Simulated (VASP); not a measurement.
# Zn16CO15 (a cell with a defect) in VASP: notebook

The runs below take Zn16CO15 (a cell with a defect) through single point, with PBE.

All numbers are computed with VASP 6.6.1; they aren't measurements. Logs are shortened: lines on timing, memory, paths and dates and some standing lists are left out, and cuts for length are marked.

**1. The cell of the first run**

The cell holds a defect, 32 atoms: a = 6.560 Å, b = 6.560 Å, c = 10.588 Å, α = 90.00°, β = 90.00°, γ = 120.00°.

**2. Single point, PBE**

Input file INCAR:

```
SYSTEM = Zn16CO15
ALGO = Normal
EDIFF = 1E-6
ENCUT = 520
GGA = PE
GGA_COMPAT = .FALSE.
ISIF = 2
ISMEAR = -1
LASPH = .TRUE.
LCHARG = .TRUE.
LELF = .TRUE.
LREAL = Auto
LVHAR = .TRUE.
LWAVE = .FALSE.
NBANDS = 165
NELECT = 287.0
NELM = 120
PREC = Accurate
SIGMA = 0.01
```

Input file KPOINTS:

```
Automatic mesh
0
Gamma
  1 1 1
  0.25 0.25 0.25
```

Input file POSCAR:

```
Zn16CO15
1.0
    6.5598299816      0.0000000000      0.0000000000
   -3.2799149908      5.6809794086      0.0000000000
    0.0000000000      0.0000000000     10.5880969600
Zn O C
16 15 1
Direct
    0.3324190975      0.1582116495      0.2529727189
    0.1661919929      0.3345534407     -0.0035280363
    0.3365869511      0.1698292249      0.7504037899
    0.1603965814      0.3466067097      0.4957446634
    0.3448929251      0.6564171022      0.2561569857
    0.1673625509      0.8326249453     -0.0009898787
    0.3343182845      0.6665776575      0.7428590302
    0.1684530928      0.8304251528      0.5069334708
    0.8389441440      0.1619728793      0.2503277517
    0.6659046575      0.3341502734      0.0038966550
    0.8332989985      0.1673952284      0.7481690165
    0.6618821872      0.3371757604      0.4954327776
    0.8419114510      0.6679788698      0.2528719411
    0.6660857379      0.8341139596     -0.0038080437
    0.8307790081      0.6639030006      0.7501417725
    0.6542007965      0.8390730260      0.4956455969
    0.3247353110      0.1662312989      0.4425408804
    0.1686361820      0.3238269137      0.1828443231
    0.3360137944      0.1668864438      0.9407071215
    0.1650433734      0.3299181224      0.6930359785
    0.1724049402      0.8280409553      0.1874807229
    0.3338929561      0.6664078682      0.9361198475
    0.1634775380      0.8375842511      0.6990091790
    0.8301015498      0.1698137917      0.4391763061
    0.6692907675      0.3312910228      0.1927719578
    0.8320049455      0.1685826666      0.9385996071
    0.6662250577      0.3341212445      0.6890031478
    0.8333607827      0.6744154393      0.4425487178
    0.6775508613      0.8326640019      0.1825386560
    0.8331337659      0.6637670703      0.9405425423
    0.6708659165      0.8358812609      0.6928950094
    0.3294886290      0.6713853394      0.4395562739
```

Potentials or basis: VASP PAW PBE potentials, release 64 (Zn, O, C).

Launch:

```sh
cat potpaw_PBE.64/Zn/POTCAR potpaw_PBE.64/O/POTCAR potpaw_PBE.64/C/POTCAR > POTCAR
mpirun -np 1 vasp_std > vasp.out
```

OUTCAR:

```text
SYSTEM = Zn16CO15
   EDIFF = 1E-6
   ENCUT = 520
   GGA = PE
   ISIF = 2
   ISMEAR = -1
   LASPH = .TRUE.
   LREAL = Auto
   NELECT = 287.0
   NELM = 120
   PREC = Accurate

 ion  position               nearest neighbor table
   1  0.332  0.158  0.253-  21 2.00  17 2.01  18 2.01  25 2.02
   2  0.166  0.335  0.996-  18 1.97  22 1.99  26 1.99  19 2.01
   3  0.337  0.170  0.750-  23 1.96  20 1.98  27 1.98  19 2.02
   4  0.160  0.347  0.496-  32 1.94  24 1.97  17 2.04  20 2.09
   5  0.345  0.656  0.256-  32 1.95  18 2.04  29 2.05  21 2.09
   6  0.167  0.833  0.999-  21 2.00  19 2.00  30 2.00  22 2.00
[... 24 lines left out ...]
  31  0.671  0.836  0.693-  11 1.97  15 1.98   7 1.98  16 2.09
  32  0.329  0.671  0.440-  16 1.94   4 1.94   5 1.95   8 1.95

  LATTYP: Found a hexagonal cell.
 ALAT       =     6.5598299816
 C/A-ratio  =     1.6140810036

  Lattice vectors:

 A1 = (   6.5598299816,   0.0000000000,   0.0000000000)
 A2 = (  -3.2799149908,   5.6809794086,   0.0000000000)
 A3 = (   0.0000000000,   0.0000000000,  10.5880969600)

Analysis of symmetry for initial positions (statically):
=====================================================================
 Subroutine PRICEL returns:
 Original cell was already a primitive cell.

 Routine SETGRP: Setting up the symmetry group for a
 hexagonal supercell.

 Subroutine GETGRP returns: Found  1 space group operations
 (whereof  1 operations were pure point group operations)
 out of a pool of 24 trial point group operations.

The static configuration has the point symmetry C_1 .

Analysis of symmetry for dynamics (positions and initial velocities):
=====================================================================
 Subroutine PRICEL returns:
 Original cell was already a primitive cell.

 Routine SETGRP: Setting up the symmetry group for a
 hexagonal supercell.

 Subroutine GETGRP returns: Found  1 space group operations
 (whereof  1 operations were pure point group operations)
 out of a pool of 24 trial point group operations.

The dynamic configuration has the point symmetry C_1 .

 Subroutine INISYM returns: Found  1 space group operations
 (whereof  1 operations are pure point group operations),
 and found     1 'primitive' translations

----------------------------------------------------------------------------------------

                                     Primitive cell

  volume of cell :     394.5788

  direct lattice vectors                    reciprocal lattice vectors
     6.559829982  0.000000000  0.000000000     0.152442975  0.088012993  0.000000000
    -3.279914991  5.680979409  0.000000000     0.000000000  0.176025986  0.000000000
     0.000000000  0.000000000 10.588096960     0.000000000  0.000000000  0.094445678

  length of vectors
     6.559829982  6.559829982 10.588096960     0.176025986  0.176025986  0.094445678

  position of ions in fractional coordinates (direct lattice)
     0.332419098  0.158211649  0.252972719
     0.166191993  0.334553441  0.996471964
     0.336586951  0.169829225  0.750403790
     0.160396581  0.346606710  0.495744663
     0.344892925  0.656417102  0.256156986
     0.167362551  0.832624945  0.999010121
[... 24 lines left out ...]
     0.670865916  0.835881261  0.692895009
     0.329488629  0.671385339  0.439556274

  ion indices of the primitive-cell ions
   primitive index   ion index
                 1           1
                 2           2
                 3           3
                 4           4
                 5           5
                 6           6
[... 24 lines left out ...]
                31          31
                32          32

----------------------------------------------------------------------------------------

 KPOINTS: Automatic mesh

Automatic generation of k-mesh.
 Grid dimensions read from file:
 generate k-points for:    1    1    1

 Generating k-lattice:

  Cartesian coordinates                     Fractional coordinates (reciprocal lattice)
     0.152442975  0.088012993  0.000000000     1.000000000  0.000000000  0.000000000
     0.000000000  0.176025986  0.000000000     0.000000000  1.000000000  0.000000000
     0.000000000  0.000000000  0.094445678     0.000000000  0.000000000  1.000000000

  Length of vectors
     0.176025986  0.176025986  0.094445678

  Shift w.r.t. Gamma in fractional coordinates (k-lattice)
     0.250000000  0.250000000  0.250000000

 Subroutine IBZKPT returns following result:
 ===========================================

 Found      6 irreducible k-points:

 Following reciprocal coordinates:
            Coordinates               Weight
  0.250000  0.250000  0.250000      2.000000
 -0.250000  0.500000  0.250000      2.000000
  0.500000  0.250000  0.250000      2.000000
 -0.250000 -0.250000  0.250000      2.000000
  0.250000  0.500000  0.250000      2.000000
  0.500000 -0.250000  0.250000      2.000000
   k-points           NKPTS =      6   k-points in BZ     NKDIM =      6   number of bands    NBANDS=    165
   number of dos      NEDOS =    301   number of ions     NIONS =     32
   total plane-waves  NPLWV = 200000
   dimension x,y,z NGX =    50 NGY =   50 NGZ =   80
   dimension x,y,z NGXF=   100 NGYF=  100 NGZF=  160
   ions per type =              16  15   1
   NGX,Y,Z   is equivalent  to a cutoff of  12.67, 12.67, 12.56 a.u.
   NGXF,Y,Z  is equivalent  to a cutoff of  25.34, 25.34, 25.12 a.u.
 SYSTEM =  Zn16CO15
   PREC   = accura    normal or accurate (medium, high low for compatibility)
   ISTART =      0    job   : 0-new  1-cont  2-samecut
   ICHARG =      2    charge: 1-file 2-atom 10-const
   ISPIN  =      1    spin polarized calculation?
   LNONCOLLINEAR =      F non collinear calculations
   LSORBIT =      F    spin-orbit coupling
   LASPH  =      T    aspherical Exc in radial PAW
   ENCUT  =  520.0 eV  38.22 Ry    6.18 a.u.  12.20 12.20 19.69*2*pi/ulx,y,z
   NELM   =    120;   NELMIN=  2; NELMDL= -5     # of ELM steps
   EDIFF  = 0.1E-05   stopping-criterion for ELM
   LREAL  =      T    real-space projection
   EDIFFG = 0.1E-04   stopping-criterion for IOM
   NSW    =      0    number of steps for IOM
   IBRION =     -1    ionic relax: 0-MD 1-quasi-New 2-CG
   NFREE  =      0    steps in history (QN), initial steepest desc. (CG)
   ISIF   =      2    stress and relaxation
   ISYM   =      2    0-nonsym 1-usesym 2-fastsym
   POTIM  = 0.5000    time-step for ionic-motion
   TEBEG  =    0.0;   TEEND  =   0.0 temperature during run
   PSTRESS=    0.0 pullay stress
   NELECT =     287.0000    total number of electrons
   NUPDOWN=      -1.0000    fix difference up-down
   EMIN   =  10.00;   EMAX   =-10.00  energy-range for DOS
   EFERMI =   0.00;   METHOD = LEGACY
   ISMEAR =    -1;   SIGMA  =   0.01  broadening in eV -4-tet -1-fermi 0-gaus
   EFERMI_NEDOS =   21; number of points for ismear=-14 and -15
   IALGO  =     38    algorithm
   IMIX   =      4    mixing-type and parameters
     AMIX     =   0.40;   BMIX     =  1.00
     AMIX_MAG =   1.60;   BMIX_MAG =  1.00
  volume/ion in A,a.u.               =      12.33        83.21
  Fermi-wavevector in a.u.,A,eV,Ry     =   1.472282  2.782209 29.492168  2.167613
  Thomas-Fermi vector in A             =   2.587315
   LORBIT       =      0    0 simple, 1 ext, 2 COOP (PROOUT), +10 PAW based schemes
   GGA     = PE    functional components
   LHFCALC =     F    Hartree Fock is set to
   AEXX    =    0.0000 exact exchange contribution
   IVDW    =     0    specifies the selected vdW correction
   LEPSILON=     F    determine dielectric tensor
   LRPA    =     F    only Hartree local field effects (RPA)
 non-spin polarized calculation
  energy-cutoff  :      520.00
  volume of cell :      394.58
 maximum number of plane-waves:     10629
 NGX is ok and might be reduce to    50
   NGX = 25   NGY = 25   NGZ = 39

 number of electron     287.0000063 magnetization

 Free energy of the ion-electron system (eV)
  ---------------------------------------------------
  ext. energy  EPLUGINS =         0.00000000
  ---------------------------------------------------
  free energy    TOTEN  =      -139.63852392 eV

  energy without entropy =     -139.63035032  energy(sigma->0) =     -139.63443712

 E-fermi :   1.8198     XC(G=0): -10.8036

 val. band max:        1.8103732796   @ k =  -0.2500   0.5000   0.2500
 cond. band min:       1.8603534757   @ k =  -0.2500  -0.2500   0.2500
 fundamental gap:      0.0499801962
 Fermi energy:         1.8197753214

 k-point     1 :       0.2500    0.2500    0.2500
  band No.  band energies     occupation
      1     -16.7794      2.00000
      2     -16.5950      2.00000
      3     -16.5743      2.00000
      4     -16.5388      2.00000
      5     -16.4128      2.00000
      6     -16.4022      2.00000
[... 147 lines left out ...]
    154       7.3810      0.00000
    155       7.6982      0.00000

 k-point     2 :      -0.2500    0.5000    0.2500
  band No.  band energies     occupation
      1     -16.7798      2.00000
      2     -16.5942      2.00000
      3     -16.5589      2.00000
      4     -16.5462      2.00000
      5     -16.4335      2.00000
      6     -16.3837      2.00000
[... 147 lines left out ...]
    154       7.3727      0.00000
    155       7.7202      0.00000

 k-point     3 :       0.5000    0.2500    0.2500
  band No.  band energies     occupation
      1     -16.7801      2.00000
      2     -16.5938      2.00000
      3     -16.5589      2.00000
      4     -16.5473      2.00000
      5     -16.4327      2.00000
      6     -16.3831      2.00000
[... 147 lines left out ...]
    154       7.3711      0.00000
    155       7.7194      0.00000

 k-point     4 :      -0.2500   -0.2500    0.2500
  band No.  band energies     occupation
      1     -16.7794      2.00000
      2     -16.5952      2.00000
      3     -16.5745      2.00000
      4     -16.5385      2.00000
      5     -16.4129      2.00000
      6     -16.4022      2.00000
[... 147 lines left out ...]
    154       7.3793      0.00000
    155       7.6982      0.00000

 k-point     5 :       0.2500    0.5000    0.2500
  band No.  band energies     occupation
      1     -16.7797      2.00000
      2     -16.5895      2.00000
      3     -16.5717      2.00000
      4     -16.5395      2.00000
      5     -16.4294      2.00000
      6     -16.3834      2.00000
[... 147 lines left out ...]
    154       7.3874      0.00000
    155       7.7144      0.00000

 k-point     6 :       0.5000   -0.2500    0.2500
  band No.  band energies     occupation
      1     -16.7800      2.00000
      2     -16.5885      2.00000
      3     -16.5723      2.00000
      4     -16.5407      2.00000
      5     -16.4282      2.00000
      6     -16.3827      2.00000
[... 147 lines left out ...]
    154       7.3863      0.00000
    155       7.7133      0.00000
 [bands above 155 left out]

------------------------ aborting loop because EDIFF is reached ----------------------------------------

  FORCE on cell =-STRESS in cart. coord.  units (eV):
  Direction    XX          YY          ZZ          XY          YZ          ZX
  --------------------------------------------------------------------------------------
  -------------------------------------------------------------------------------------
  Total        8.7505400     10.5421989     12.9972401      1.5352106      0.4748399     -0.7734351
  in kB       35.5313517     42.8063383     52.7749726      6.2336848      1.9280757     -3.1405143
  external PRESSURE =      43.7042209 kB  Pullay stress =       0.0000000 kB

 VOLUME and BASIS-vectors are now :
 -----------------------------------------------------------------------------
  energy-cutoff  :      520.00
  volume of cell :      394.58
      direct lattice vectors                 reciprocal lattice vectors
     6.559829982  0.000000000  0.000000000     0.152442975  0.088012993  0.000000000
    -3.279914991  5.680979409  0.000000000     0.000000000  0.176025986  0.000000000
     0.000000000  0.000000000 10.588096960     0.000000000  0.000000000  0.094445678

 POSITION                                       TOTAL-FORCE (eV/Angst)
 -----------------------------------------------------------------------------------
      1.66169      0.89880      2.67850        -0.031730      0.006618      0.029811
     -0.00712      1.90059     10.55074         0.059593     -0.034715     -0.026419
      1.65093      0.96480      7.94535        -0.063803      0.038447      0.002141
     -0.08467      1.96907      5.24899         0.217864     -0.054219      0.076219
      0.10945      3.72909      2.71222        -0.096717      0.057564      0.025837
     -1.63307      4.73013     10.57762         0.057201     -0.031890      0.024233
[... 24 lines left out ...]
      1.65915      4.74862      7.33644         0.029644      0.001353     -0.019857
     -0.04070      3.81413      4.65406        -0.042076      0.011240     -0.026196
 -----------------------------------------------------------------------------------
    total drift:                               -0.004651      0.002354      0.008324

  FREE ENERGIE OF THE ION-ELECTRON SYSTEM (eV)
  ---------------------------------------------------
  free  energy   TOTEN  =      -139.6385239203 eV

  energy  without entropy=     -139.6303503210  energy(sigma->0) =     -139.63443712
```

Run time: 22 min. Hardware: 1 thread of Intel Xeon Platinum 8488C (Sapphire Rapids), shared host; peak memory 0.6 GiB.

What came out:

* Free energy: -139.6385 eV
* Largest force: 0.237 eV/Å

Forces on the atoms (eV/Å):
```
Zn  -0.032  0.007  0.030
Zn   0.060 -0.035 -0.026
Zn  -0.064  0.038  0.002
Zn   0.218 -0.054  0.076
Zn  -0.097  0.058  0.026
Zn   0.057 -0.032  0.024
Zn  -0.070  0.036 -0.004
Zn   0.108 -0.037 -0.088
Zn  -0.047  0.032 -0.067
Zn   0.060 -0.040  0.000
Zn  -0.057  0.039  0.007
Zn  -0.051  0.023  0.016
Zn  -0.008  0.026  0.029
Zn   0.050 -0.029 -0.027
Zn  -0.059  0.041  0.008
Zn   0.135 -0.134  0.077
O   -0.068  0.048  0.019
O   -0.005 -0.006  0.058
O   -0.025  0.026 -0.016
O   -0.005 -0.019 -0.030
O    0.030 -0.023 -0.109
O   -0.015  0.018 -0.006
O    0.032 -0.041  0.032
O   -0.058  0.030 -0.015
O    0.025 -0.020 -0.003
O   -0.050  0.021  0.009
O    0.060 -0.029 -0.027
O   -0.072  0.031  0.006
O   -0.010 -0.006  0.068
O   -0.031  0.022 -0.023
O    0.030  0.001 -0.020
C   -0.042  0.011 -0.026
```

Caveat: the k points lie up to 1.11 Å⁻¹ apart, too coarse for converged energies and pressures of a metal; the cell carries a net charge on a neutralising background, which shifts energy and pressure; the cell is charged against a uniform background, so pressure and absolute levels hang on convention; an odd number of electrons without spin polarisation forces a metal; a magnetic or distorted state may lie lower.

(Part 1 of 2 ends here.)
